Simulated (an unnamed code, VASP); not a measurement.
## GeS: VASP beside the unnamed code

Aim: how closely do two programs agree when they are given the same cell, functional and k mesh? The cell is taken from a series of runs on this material, whose earlier steps may have relaxed, scaled, displaced or heated it; both programs get it as it stands.

Method: plane waves, with VASP 6.6.1 beside it; PBEsol, in the unnamed code.

In doubt: the program warns that the response may not be converged on this k-mesh, which bears on dielectric and field responses.

**1. The structure**

The structure is orthorhombic, space group Pnma (No. 62). The conventional cell has a = 10.332 Å, b = 3.665 Å, c = 4.161 Å, α = 90.00°, β = 90.00°, γ = 90.00°. Ge has 3 S at 2.44 to 2.45 Å nearest. Nearest to S lie 3 Ge at 2.44 to 2.45 Å. Farther neighbours and most contacts between anions are not listed.

Coordinates:

```cif
data_structure
_symmetry_space_group_name_H-M 'Pnma'
_symmetry_Int_Tables_number 62
_cell_length_a 10.3321
_cell_length_b 3.6647
_cell_length_c 4.1614
_cell_angle_alpha 90.000
_cell_angle_beta 90.000
_cell_angle_gamma 90.000
_cell_volume 157.57
loop_
_atom_site_label
_atom_site_type_symbol
_atom_site_symmetry_multiplicity
_atom_site_Wyckoff_symbol
_atom_site_fract_x
_atom_site_fract_y
_atom_site_fract_z
_atom_site_occupancy
Ge1 Ge 4 c 0.88004 0.75000 0.88119 1
S1 S 4 c 0.14843 0.75000 0.50193 1
```

**2. The unnamed code: dielectric response, PBEsol**

The unnamed code runs on its default PAW (the set named soft_2) files.

The response to a field tests empty states and converges slowly with the mesh.

input.yaml

```yaml
crystal:
  lattice:
    - [10.3321190389, 0.0, 0.0]
    - [0.0, 3.6646712798, 0.0]
    - [0.0, 0.0, 4.161382931]
  atoms:
    - { symbol: Ge, position: [0.8800365152, 0.75, 0.8811891527] }
    - { symbol: Ge, position: [0.6199634848, 0.25, 0.3811891527] }
    - { symbol: Ge, position: [0.3800365152, 0.75, 0.6188108473] }
    - { symbol: Ge, position: [0.1199634848, 0.25, 0.1188108473] }
    - { symbol: S, position: [0.1484277237, 0.75, 0.5019266964] }
    - { symbol: S, position: [0.3515722763, 0.25, 1.0019266964] }
    - { symbol: S, position: [0.6484277237, 0.75, -0.0019266964] }
    - { symbol: S, position: [0.8515722763, 0.25, 0.4980733036] }
kpoints:
  mp_grid: { grid: [3, 6, 6] }
scf:
  occupations: { method: fixed }
hamiltonian:
  xc: pbesol
  pseudopotentials: { kind: paw }
dielectric: {}
```

Launch:

```console
> dft run input.yaml --threads 4 --pin off --max-ram 16384MiB --backend cpu --events-out ev --progress --plain --runs-dir out
```

Numbers of over 12 decimals in the logs are rounded to 6 here.

What it wrote:

```text
Engine: dft, aarch64-unknown-linux-gnu
Pseudopotentials: kind: paw
Pseudopotential: Ge, paw, valence charge 14, recommended cutoff 420 eV (normal), Ge.paw
Pseudopotential: S, paw, valence charge 6, recommended cutoff 420 eV (normal), S.paw
Functional definition: PBEsol
  exchange = pbesol_x
  correlation = pbesol_c
Crystal: 8 atoms, lattice volume = 157.566 Å³
Basis set: ecut = 420 eV, 3067 PW (Γ), exchange–correlation on 144×60×60 points (8 copies of the dense FFT grid, shifted against one another)
Bands: 48, of which v1, the nominal top of the filled ones, is band 40 counted from 1 (39 counted from 0)
Symmetry: 8 space group operations
k-points: 56 of 108 (irreducible under 1 space group operation, time reversal used)
Non-local potential: Ge, projectors of the file, l = 0: 2, l = 1: 2, l = 2: 3, l = 3: 1
Non-local potential: S, projectors of the file, l = 0: 2, l = 1: 2, l = 2: 2
PAW form: soft (Blöchl's): semilocal exchange-correlation on the pseudo side does not see the compensation charge
PAW frozen core: Ge, regenerated for the run's functional, and the local potential with it (the file was generated under x = pbe(κ = 0.804, μ = 0.219515), c = pbe(β = 0.066725))
PAW frozen core: S, regenerated for the run's functional, and the local potential with it (the file was generated under x = pbe(κ = 0.804, μ = 0.219515), c = pbe(β = 0.066725))
PAW one-centre angular grid: Ge, 590 points (default); XC on 64 Gauss nodes
PAW one-centre angular grid: S, 110 points (default); XC on 64 Gauss nodes
Initial density: superposition of atomic densities (neutral atoms: chi_scale 0, normalization atom), corrected by the library's trained network
Initial wavefunctions: pseudopotential atomic-orbital guess
Functional: x = pbesol(κ = 0.804, μ = 0.123457), c = pbesol(β = 0.046)
SCF iter   1: F=—  HF=-20556.045783 eV  |F-HF|=—  |Δ(HF+E_count)|=         —  Δρ=5.37e-3  dr2=7.95e-2  ethr=1.77e-3  ⟨swp⟩=5.0  Hψ=8833  notcnv=0  defer=299
preconditioner: auto → Resta (q_TF=auto, 2.437 Å⁻¹)  ε∞=3.1  [insulator: Δε(μ)=0.794 eV  Ē_g=18.202 eV  n_scr=44 (ndim 8)  ℏωp=26.5 eV  f_vac=0.000  ε∞_Penn≈3.1]
SCF iter   2: F=—  HF=-20556.022430 eV  |F-HF|=—  |Δ(HF+E_count)|=   2.34e-2  Δρ=1.72e-3  dr2=5.06e-3  ethr=9.94e-5  ⟨swp⟩=2.0  Hψ=3753  notcnv=0  defer=336
SCF iter   3: F=—  HF=-20556.021553 eV  |F-HF|=—  |Δ(HF+E_count)|=   8.78e-4  Δρ=6.77e-4  dr2=6.05e-4  ethr=6.32e-6  ⟨swp⟩=2.0  Hψ=4889  notcnv=0  defer=336
SCF iter   4: F=—  HF=-20556.021517 eV  |F-HF|=—  |Δ(HF+E_count)|=   3.60e-5  Δρ=2.85e-4  dr2=1.22e-4  ethr=7.56e-7  ⟨swp⟩=2.5  Hψ=4247  notcnv=0  defer=264
SCF iter   5: F=—  HF=-20556.021515 eV  |F-HF|=—  |Δ(HF+E_count)|=   1.63e-6  Δρ=4.91e-5  dr2=3.11e-6  ethr=1.53e-7  ⟨swp⟩=2.4  Hψ=4562  notcnv=0  defer=152
SCF iter   6: F=—  HF=-20556.021518 eV  |F-HF|=—  |Δ(HF+E_count)|=   2.84e-6  Δρ=1.21e-5  dr2=1.60e-7  ethr=3.89e-9  ⟨swp⟩=2.0  Hψ=4541  notcnv=0  defer=152
SCF iter   7: F=—  HF=-20556.021518 eV  |F-HF|=—  |Δ(HF+E_count)|=   1.74e-7  Δρ=2.01e-6  dr2=5.56e-9  ethr=2.00e-10  ⟨swp⟩=2.0  Hψ=3635  notcnv=0  defer=152
SCF iter   8: F=—  HF=-20556.021518 eV  |F-HF|=—  |Δ(HF+E_count)|=   2.04e-9  Δρ=3.29e-7  dr2=1.64e-10  ethr=6.95e-12  ⟨swp⟩=2.0  Hψ=4777  notcnv=0  defer=152
SCF iter   9: F=-20556.021518 eV  HF=-20556.021518 eV  |F-HF|=3.64e-12  |Δ(HF+E_count)|=  1.09e-10  Δρ=6.00e-8  dr2=4.58e-12  ethr=1.00e-12  ⟨swp⟩=8.1  Hψ=8623  notcnv=0
SCF 1 converged in 9 iterations: F = -20556.021518 eV  dr2 = 4.58e-12
  greatest PAW one-centre occupation: 0.998 electrons in one spin orbital (limit 2), on the Ge atom at site 2 (counted from 0), in its partial waves of l = 2
NSCF: frozen V_eff on 4 k-points
DFPT response loops at Γ: preconditioner auto → Resta (q_TF=auto, 2.437 Å⁻¹)  ε∞=8.4 (no band partly filled); β = 1.00, the filter's whole step (`scf.mixing.beta` (0.50) is not read by the response loops at its default; to damp them type it under 1.00, their step now; it binds the ground state too); Broyden in place of MSR1
── the response to a field inside a basis, on 8×18×16 k-points: an SCF that follows is theirs, and a resumed run solves both again ──
Bands: 41, of which v1, the nominal top of the filled ones, is band 40 counted from 1 (39 counted from 0)
k-points: 288 of 2304
Initial density: handed on by an earlier stage of this run
Initial wavefunctions: pseudopotential atomic-orbital guess (no wavefunctions were taken with the density)
Eigensolver: Dense (288 Hₖ)
SCF iter   1: F=—  HF=-20555.886868 eV  |F-HF|=—  |Δ(HF+E_count)|=         —  Δρ=4.71e-4  dr2=1.23e-4  ethr=1.00e-1
preconditioner: auto → Resta (q_TF=auto, 2.437 Å⁻¹)  ε∞=3.4  [insulator: Δε(μ)=0.966 eV  Ē_g=16.929 eV  n_scr=44 (ndim 8)  ℏωp=26.5 eV  f_vac=0.000  ε∞_Penn≈3.4]
SCF iter   2: F=—  HF=-20555.886915 eV  |F-HF|=—  |Δ(HF+E_count)|=   4.63e-5  Δρ=2.52e-4  dr2=3.56e-5  ethr=1.53e-7
SCF iter   3: F=—  HF=-20555.886938 eV  |F-HF|=—  |Δ(HF+E_count)|=   2.29e-5  Δρ=2.35e-5  dr2=6.84e-7  ethr=4.44e-8
SCF iter   4: F=-20555.886938 eV  HF=-20555.886938 eV  |F-HF|=2.00e-8  |Δ(HF+E_count)|=   1.51e-7  Δρ=6.49e-6  dr2=7.10e-8  ethr=8.54e-10
SCF 1 converged in 4 iterations: F = -20555.886938 eV  dr2 = 7.10e-8
  greatest PAW one-centre occupation: 0.999 electrons in one spin orbital (limit 2), on the Ge atom at site 3 (counted from 0), in its partial waves of l = 2
DFPT response loops at Γ: preconditioner auto → Resta (q_TF=auto, 2.437 Å⁻¹)  ε∞=7.9 (no band partly filled); β = 1.00, the filter's whole step (`scf.mixing.beta` (0.50) is not read by the response loops at its default; to damp them type it under 1.00, their step now; it binds the ground state too); Broyden in place of MSR1
WARN: field response: inside a basis, on 8×18×16 points, no mesh in reach settles it: take ε∞, Z* and everything formed from them with what they may err, as stated (eps_inf_uncertainty, zstar_uncertainty_e), and compare with field_mesh: kpoints on a denser kpoints.mp_grid
SCF converged after 9 iterations
Free energy (F): -20556.021518 eV
Harris-Foulkes:  -20556.021518 eV  (|F-HF|=3.64e-12)
Internal energy: -20556.021518 eV  (E = F + TS)
E sigma→0 (E₀):  -20556.021518 eV
Fermi energy:    8.059618 eV
--- Per-component energies (eV) ---
  E_band       = -566.875106
  E_kinetic    = 865.360102
  E_local      = -10067.315503  (includes V_loc(G=0)·N_el)
  E_nonlocal   = 1779.541025
  E_hartree    = 4350.509654
  E_xc         = -683.869716
  E_vxc        = -607.058841  (∫ρ·V_xc dr)
  E_paw        = -10234.523023  (= ΣΔE_a)
  E_vpaw       = -1238.422465  (= ΣTr[D̂ρ^β])
  E_aug_tail   = 0.001137  (compensation charges beyond the density's cutoff)
  E_ewald      = -6569.644736
  E_core_change = 3.919542  (= ΣΔE_core)
  E_smearing   = -0.000000  (= −TS)
  E_closure    = 0.000000  (closes the sum)
  Σ components = -20556.021518   (vs F -20556.021518, Δ=0.00e0)
--- Band table (eV; the first three rows and the last of 56) ---
  k-point 0: bands = [... 36 lower, 6.3251, 7.0644, 7.1847, 7.8996, 8.9198, 10.6309, 10.7878, 11.0971, ... 4 higher]
  k-point 1: bands = [... 36 lower, 6.3986, 6.7449, 7.5789, 7.8289, 9.0422, 10.3833, 10.8512, 10.8915, ... 4 higher]
  k-point 2: bands = [... 36 lower, 6.4905, 7.5655, 7.6368, 8.0596, 9.4456, 9.7164, 10.0194, 10.4137, ... 4 higher]
  k-point 55: bands = [... 36 lower, 6.7229, 6.9248, 7.4137, 7.7020, 9.9614, 10.1411, 10.7044, 10.9322, ... 4 higher]
--- Dielectric response (ions clamped): 3 representative field directions + reference, inside a basis on a mesh of 2304 k-points (Σ response iterations 18) ---
  ε∞ (high-frequency dielectric tensor):
       16.115471     0.000000     0.000000
        0.000000    16.639889     0.000000
        0.000000     0.000000    15.001129
  Born effective charges Z* (e; rows j = field, columns β = displacement):
    site 0:
         3.27964    0.00000    0.10450
         0.00000    3.54190    0.00000
        -0.68051    0.00000    2.82112
    site 1:
         3.27964    0.00000   -0.10450
        -0.00000    3.54190    0.00000
         0.68051    0.00000    2.82112
    site 2:
         3.27964   -0.00000   -0.10450
         0.00000    3.54190    0.00000
         0.68051    0.00000    2.82112
    site 3:
         3.27964    0.00000    0.10450
        -0.00000    3.54190    0.00000
        -0.68051    0.00000    2.82112
    site 4:
        -3.27964    0.00000   -0.73984
         0.00000   -3.54190    0.00000
        -0.78456    0.00000   -2.82112
    site 5:
        -3.27964    0.00000    0.73984
         0.00000   -3.54190    0.00000
         0.78456    0.00000   -2.82112
    site 6:
        -3.27964    0.00000    0.73984
         0.00000   -3.54190    0.00000
         0.78456    0.00000   -2.82112
    site 7:
        -3.27964    0.00000   -0.73984
         0.00000   -3.54190    0.00000
        -0.78456    0.00000   -2.82112
  Z* charge neutrality: 5.220e-3 e pre-enforcement
  solved inside a basis spanned on kpoints, on 8×18×16 k-points, which do not settle them: ε∞ is read to err by 2.0e-1, Z* by 4.8e-2 e (field_mesh: kpoints solves on kpoints); Z* is corrected for what the basis lacks
```

The job ended after 4.3 min (4 threads of Arm Neoverse V1, shared host; peak memory 3.9 GiB).

In the SCF lines HF is the Harris–Foulkes energy and dr2 the Hartree energy of the density residual, in eV; the loop may stop once dr2 is under the threshold and the program's other checks hold. Hψ counts applications of the Hamiltonian.

[end of part 1 of 2]

[Lines on the potential files, build, host, timing and source positions are cut from VASP's logs without a mark.]

[Logs are printed without paths, hosts, clocks, repeated set-up lines and the standing remarks that a program may print on its own settings, such as how far it seeks lower states.]

[Hosts, paths, dates, database ids (printed as entryN), source tags and the programs' standing remarks are cut or masked in the printed files.]

[VASP runs that did not converge can be left out without a line of their own.]
